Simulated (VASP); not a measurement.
# Ba2CaMoO6 (Fm-3m) in VASP: further runs, part 2 of 2

VASP 6.6.1. Earlier steps stand in the parts before.

### Step 4. Single point, PBEsol

Input file INCAR:

```
ALGO     = Normal         # electronic algorithm
EDIFF    = 1E-6           # SCF threshold, eV
ENCUT    = 520            # plane-wave cutoff, eV
GGA      = PS             # functional
ISIF     = 2              # what is computed and relaxed
ISMEAR   = -1             # smearing method
ISYM     = 0            
LASPH    = True           # aspherical terms in the spheres
LCHARG   = True           # write CHGCAR
LELF     = True           # ELF
LREAL    = False          # projectors in reciprocal space
LVHAR    = True         
LWAVE    = False          # write WAVECAR
NBANDS   = 51             # bands
NELM     = 60             # most SCF steps
PREC     = Accurate       # precision mode
SIGMA    = 0.1            # smearing width, eV
```

Input file KPOINTS:

```
k-points
0
Gamma
  4 4 4
```

Input file POSCAR:

```
Ba2CaMoO6
1.0
    0.0000000000      4.1961540000      4.1961540000
    4.1961540000      0.0000000000      4.1961540000
    4.1961540000      4.1961540000      0.0000000000
Ba Ca Mo O
2 1 1 6
Direct
    0.2500000000      0.2500000000      0.2500000000
    0.7500000000      0.7500000000      0.7500000000
    0.0000000000      0.0000000000      0.0000000000
    0.5000000000      0.5000000000      0.5000000000
    0.7281400000      0.2718600000      0.2718600000
    0.2718600000      0.7281400000      0.2718600000
    0.2718600000      0.7281400000      0.7281400000
    0.7281400000      0.2718600000      0.7281400000
    0.2718600000      0.2718600000      0.7281400000
    0.7281400000      0.7281400000      0.2718600000
```

Potentials or basis: VASP PAW PBE potentials, release 64 (Ba_sv, Ca_sv, Mo_sv, O).

Run with:

```sh
$ cat potpaw_PBE.64/Ba_sv/POTCAR potpaw_PBE.64/Ca_sv/POTCAR potpaw_PBE.64/Mo_sv/POTCAR potpaw_PBE.64/O/POTCAR > POTCAR
$ mpirun -np 1 vasp_std > vasp.out
```

OUTCAR:

```text
EDIFF = 1E-6
   ENCUT = 520
   GGA = PS
   ISIF = 2
   ISMEAR = -1
   ISYM = 0
   LASPH = True
   LREAL = False
   NELM = 60
   PREC = Accurate

 ion  position               nearest neighbor table
   1  0.250  0.250  0.250-   5 2.97   6 2.97   9 2.97   7 2.97   8 2.97   9 2.97   6 2.97   7 2.97
                            10 2.97   5 2.97   8 2.97  10 2.97   4 3.63   3 3.63   3 3.63   4 3.63
   2  0.750  0.750  0.750-   6 2.97   7 2.97   9 2.97   5 2.97   8 2.97   9 2.97   5 2.97   6 2.97
                            10 2.97   7 2.97   8 2.97  10 2.97   3 3.63   4 3.63   4 3.63   4 3.63
   3  0.000  0.000  0.000-   5 2.28   6 2.28   7 2.28   8 2.28   9 2.28  10 2.28   2 3.63   2 3.63
                             1 3.63   2 3.63   2 3.63   1 3.63   1 3.63   1 3.63
   4  0.500  0.500  0.500-   5 1.91   6 1.91   7 1.91   8 1.91   9 1.91  10 1.91   1 3.63   1 3.63
                             1 3.63   2 3.63   1 3.63   2 3.63   2 3.63   2 3.63
   5  0.728  0.272  0.272-   4 1.91   3 2.28   1 2.97   1 2.97   2 2.97   2 2.97
   6  0.272  0.728  0.272-   4 1.91   3 2.28   1 2.97   1 2.97   2 2.97   2 2.97
   7  0.272  0.728  0.728-   4 1.91   3 2.28   2 2.97   1 2.97   1 2.97   2 2.97
   8  0.728  0.272  0.728-   4 1.91   3 2.28   2 2.97   1 2.97   1 2.97   2 2.97
   9  0.272  0.272  0.728-   4 1.91   3 2.28   1 2.97   1 2.97   2 2.97   2 2.97
  10  0.728  0.728  0.272-   4 1.91   3 2.28   2 2.97   1 2.97   1 2.97   2 2.97

IMPORTANT INFORMATION: All symmetrisations will be switched off!
NOSYMM: (Re-)initialisation of all symmetry stuff for point group C_1.

----------------------------------------------------------------------------------------

                                     Primitive cell

  volume of cell :     147.7693

  direct lattice vectors                    reciprocal lattice vectors
     0.000000000  4.196154000  4.196154000    -0.119156733  0.119156733  0.119156733
     4.196154000  0.000000000  4.196154000     0.119156733 -0.119156733  0.119156733
     4.196154000  4.196154000  0.000000000     0.119156733  0.119156733 -0.119156733

  length of vectors
     5.934257897  5.934257897  5.934257897     0.206385515  0.206385515  0.206385515

  position of ions in fractional coordinates (direct lattice)
[... 126 lines left out ...]
 non-spin polarized calculation
  energy-cutoff  :      520.00
  volume of cell :      147.77
 maximum number of plane-waves:      3996
 NGX is ok and might be reduce to    48
   NGX = 23   NGY = 23   NGZ = 23

 number of electron      80.0000018 magnetization

 Free energy of the ion-electron system (eV)
  ---------------------------------------------------
  ext. energy  EPLUGINS =         0.00000000
  ---------------------------------------------------
  free energy    TOTEN  =       -76.98026534 eV

  energy without entropy =      -76.98024761  energy(sigma->0) =      -76.98025647

 E-fermi :   3.9026     XC(G=0): -10.8156

 val. band max:        2.7762066345   @ k =   0.0000   0.0000   0.0000
 cond. band min:       4.8986977997   @ k =   0.5000   0.5000   0.0000
 fundamental gap:      2.1224911652
 Fermi energy:         3.9025945370

 k-point     1 :       0.0000    0.0000    0.0000
  band No.  band energies     occupation
      1     -58.6245      2.00000
      2     -34.1879      2.00000
      3     -32.8058      2.00000
      4     -32.8058      2.00000
      5     -32.8058      2.00000
      6     -22.7377      2.00000
[... 1285 lines left out ...]
     50       9.9863      0.00000
     51      10.1040      0.00000

 [... further k-points ...]

------------------------ aborting loop because EDIFF is reached ----------------------------------------

  FORCE on cell =-STRESS in cart. coord.  units (eV):
  Direction    XX          YY          ZZ          XY          YZ          ZX
  --------------------------------------------------------------------------------------
  -------------------------------------------------------------------------------------
  Total       -0.5412686     -0.5412238     -0.5412862      0.0000192      0.0000156      0.0000162
  in kB       -5.8686634     -5.8681767     -5.8688539      0.0002086      0.0001689      0.0001753
  external PRESSURE =      -5.8685647 kB  Pullay stress =       0.0000000 kB

 VOLUME and BASIS-vectors are now :
 -----------------------------------------------------------------------------
  energy-cutoff  :      520.00
  volume of cell :      147.77
      direct lattice vectors                 reciprocal lattice vectors
     0.000000000  4.196154000  4.196154000    -0.119156733  0.119156733  0.119156733
     4.196154000  0.000000000  4.196154000     0.119156733 -0.119156733  0.119156733
     4.196154000  4.196154000  0.000000000     0.119156733  0.119156733 -0.119156733

 POSITION                                       TOTAL-FORCE (eV/Angst)
 -----------------------------------------------------------------------------------
      2.09808      2.09808      2.09808         0.000011      0.000005     -0.000001
      6.29423      6.29423      6.29423         0.000010      0.000005     -0.000014
      0.00000      0.00000      0.00000        -0.000002      0.000008     -0.000000
      4.19615      4.19615      4.19615        -0.000082     -0.000020      0.000064
      2.28153      4.19615      4.19615        -0.288243      0.000000      0.000002
      4.19615      2.28153      4.19615         0.000001     -0.288329     -0.000001
      6.11078      4.19615      4.19615         0.288310     -0.000004     -0.000003
      4.19615      6.11078      4.19615        -0.000001      0.288342     -0.000004
      4.19615      4.19615      2.28153         0.000002     -0.000003     -0.288255
      4.19615      4.19615      6.11078        -0.000007     -0.000005      0.288212
 -----------------------------------------------------------------------------------
    total drift:                               -0.000062     -0.000046      0.000034

  FREE ENERGIE OF THE ION-ELECTRON SYSTEM (eV)
  ---------------------------------------------------
  free  energy   TOTEN  =       -76.9802653352 eV

  energy  without entropy=      -76.9802476108  energy(sigma->0) =      -76.98025647
```

OSZICAR:

```text
N       E                     dE             d eps       ncg     rms          rms(c)
DAV:   1     0.715931141275E+03    0.71593E+03   -0.43342E+04  3712   0.154E+03
DAV:   2    -0.411811072521E+02   -0.75711E+03   -0.72967E+03  4573   0.391E+02
DAV:   3    -0.906521992399E+02   -0.49471E+02   -0.49117E+02  4657   0.106E+02
DAV:   4    -0.925859141398E+02   -0.19337E+01   -0.19311E+01  5904   0.170E+01
DAV:   5    -0.926142966217E+02   -0.28382E-01   -0.28370E-01  4709   0.214E+00    0.570E+01
DAV:   6    -0.783000159138E+02    0.14314E+02   -0.90910E+01  3910   0.440E+01    0.120E+01
DAV:   7    -0.773602259711E+02    0.93979E+00   -0.15128E+01  4058   0.187E+01    0.127E+01
DAV:   8    -0.769931719569E+02    0.36705E+00   -0.13959E+00  4471   0.610E+00    0.226E+00
DAV:   9    -0.769862480495E+02    0.69239E-02   -0.16263E-01  5496   0.172E+00    0.134E+00
DAV:  10    -0.769807346643E+02    0.55134E-02   -0.47265E-02  4606   0.121E+00    0.317E-01
DAV:  11    -0.769801935842E+02    0.54108E-03   -0.69443E-03  4392   0.400E-01    0.869E-02
DAV:  12    -0.769802386644E+02   -0.45080E-04   -0.58493E-04  4896   0.125E-01    0.335E-02
DAV:  13    -0.769802652432E+02   -0.26579E-04   -0.70139E-05  4648   0.489E-02    0.728E-03
DAV:  14    -0.769802658094E+02   -0.56618E-06   -0.12720E-05  4576   0.160E-02    0.705E-03
DAV:  15    -0.769802653352E+02    0.47419E-06   -0.12151E-06  3056   0.542E-03
   1 F= -.76980265E+02 E0= -.76980256E+02  d E =-.177244E-04
```

stdout:

```text
POSCAR found type information on POSCAR BaCaMoO
 POSCAR found :  4 types and      10 ions
 scaLAPACK will be used
 -----------------------------------------------------------------------------
|                                                                             |
|                                                                             |
|     You enforced a specific xc type in the INCAR file but a different       |
|     I HOPE YOU KNOW WHAT YOU ARE DOING!                                     |
|                                                                             |
 -----------------------------------------------------------------------------

 LDA part: xc-table for (Slater+PW92), standard interpolation
 POSCAR, INCAR and KPOINTS ok, starting setup
 FFT: planning ... GRIDC
 FFT: planning ... GRID_SOFT
 FFT: planning ... GRID
 WAVECAR not read
 entering main loop
```

Run time: 6.5 min. Hardware: 1 thread of Intel Xeon Platinum 8175M at 2.50GHz (Skylake/Cascade Lake), shared host; peak memory 0.48 GiB.

What came out:

```yaml
Free_energy: -76.9803 eV
Pressure: -0.6 GPa
Largest_force: 0.288 eV/Å
Band_gap_on_the_k_mesh: 2.12 eV (least direct gap 2.20 eV)
```

Forces on the atoms (eV/Å):
```
Ba   0.000  0.000  0.000
Ba   0.000  0.000  0.000
Ca   0.000  0.000  0.000
Mo   0.000  0.000  0.000
O   -0.288  0.000  0.000
O    0.000 -0.288  0.000
O    0.288  0.000  0.000
O    0.000  0.288  0.000
O    0.000  0.000 -0.288
O    0.000  0.000  0.288
```

Levels at points of the mesh, in eV from the valence-band top:
```
           k point  band 38  band 39  band 40  band 41  band 42  band 43
(0.00, 0.00, 0.00)     0.00     0.00     0.00     2.51     2.51     2.51
(0.50, 0.00, 0.00)    -0.49    -0.49    -0.30     2.82     2.93     2.93
(0.00, 0.50, 0.00)    -0.49    -0.49    -0.30     2.82     2.93     2.93
(0.00, 0.00, 0.50)    -0.49    -0.49    -0.30     2.82     2.93     2.93
(0.50, 0.50, 0.50)    -0.49    -0.49    -0.30     2.82     2.93     2.93
(0.50, 0.50, 0.00)    -0.56    -0.56    -0.08     2.12     3.31     3.31
(0.00, 0.50, 0.50)    -0.56    -0.56    -0.08     2.12     3.31     3.31
(0.50, 0.00, 0.50)    -0.56    -0.56    -0.08     2.12     3.31     3.31
```

Caveat: the PAW data sets were made with another functional, which shifts forces and pressure a little; spin-orbit coupling is left out, which moves the levels of the heavy elements. Expect the measured gap to be larger: semilocal functionals such as PBEsol lack the derivative discontinuity.
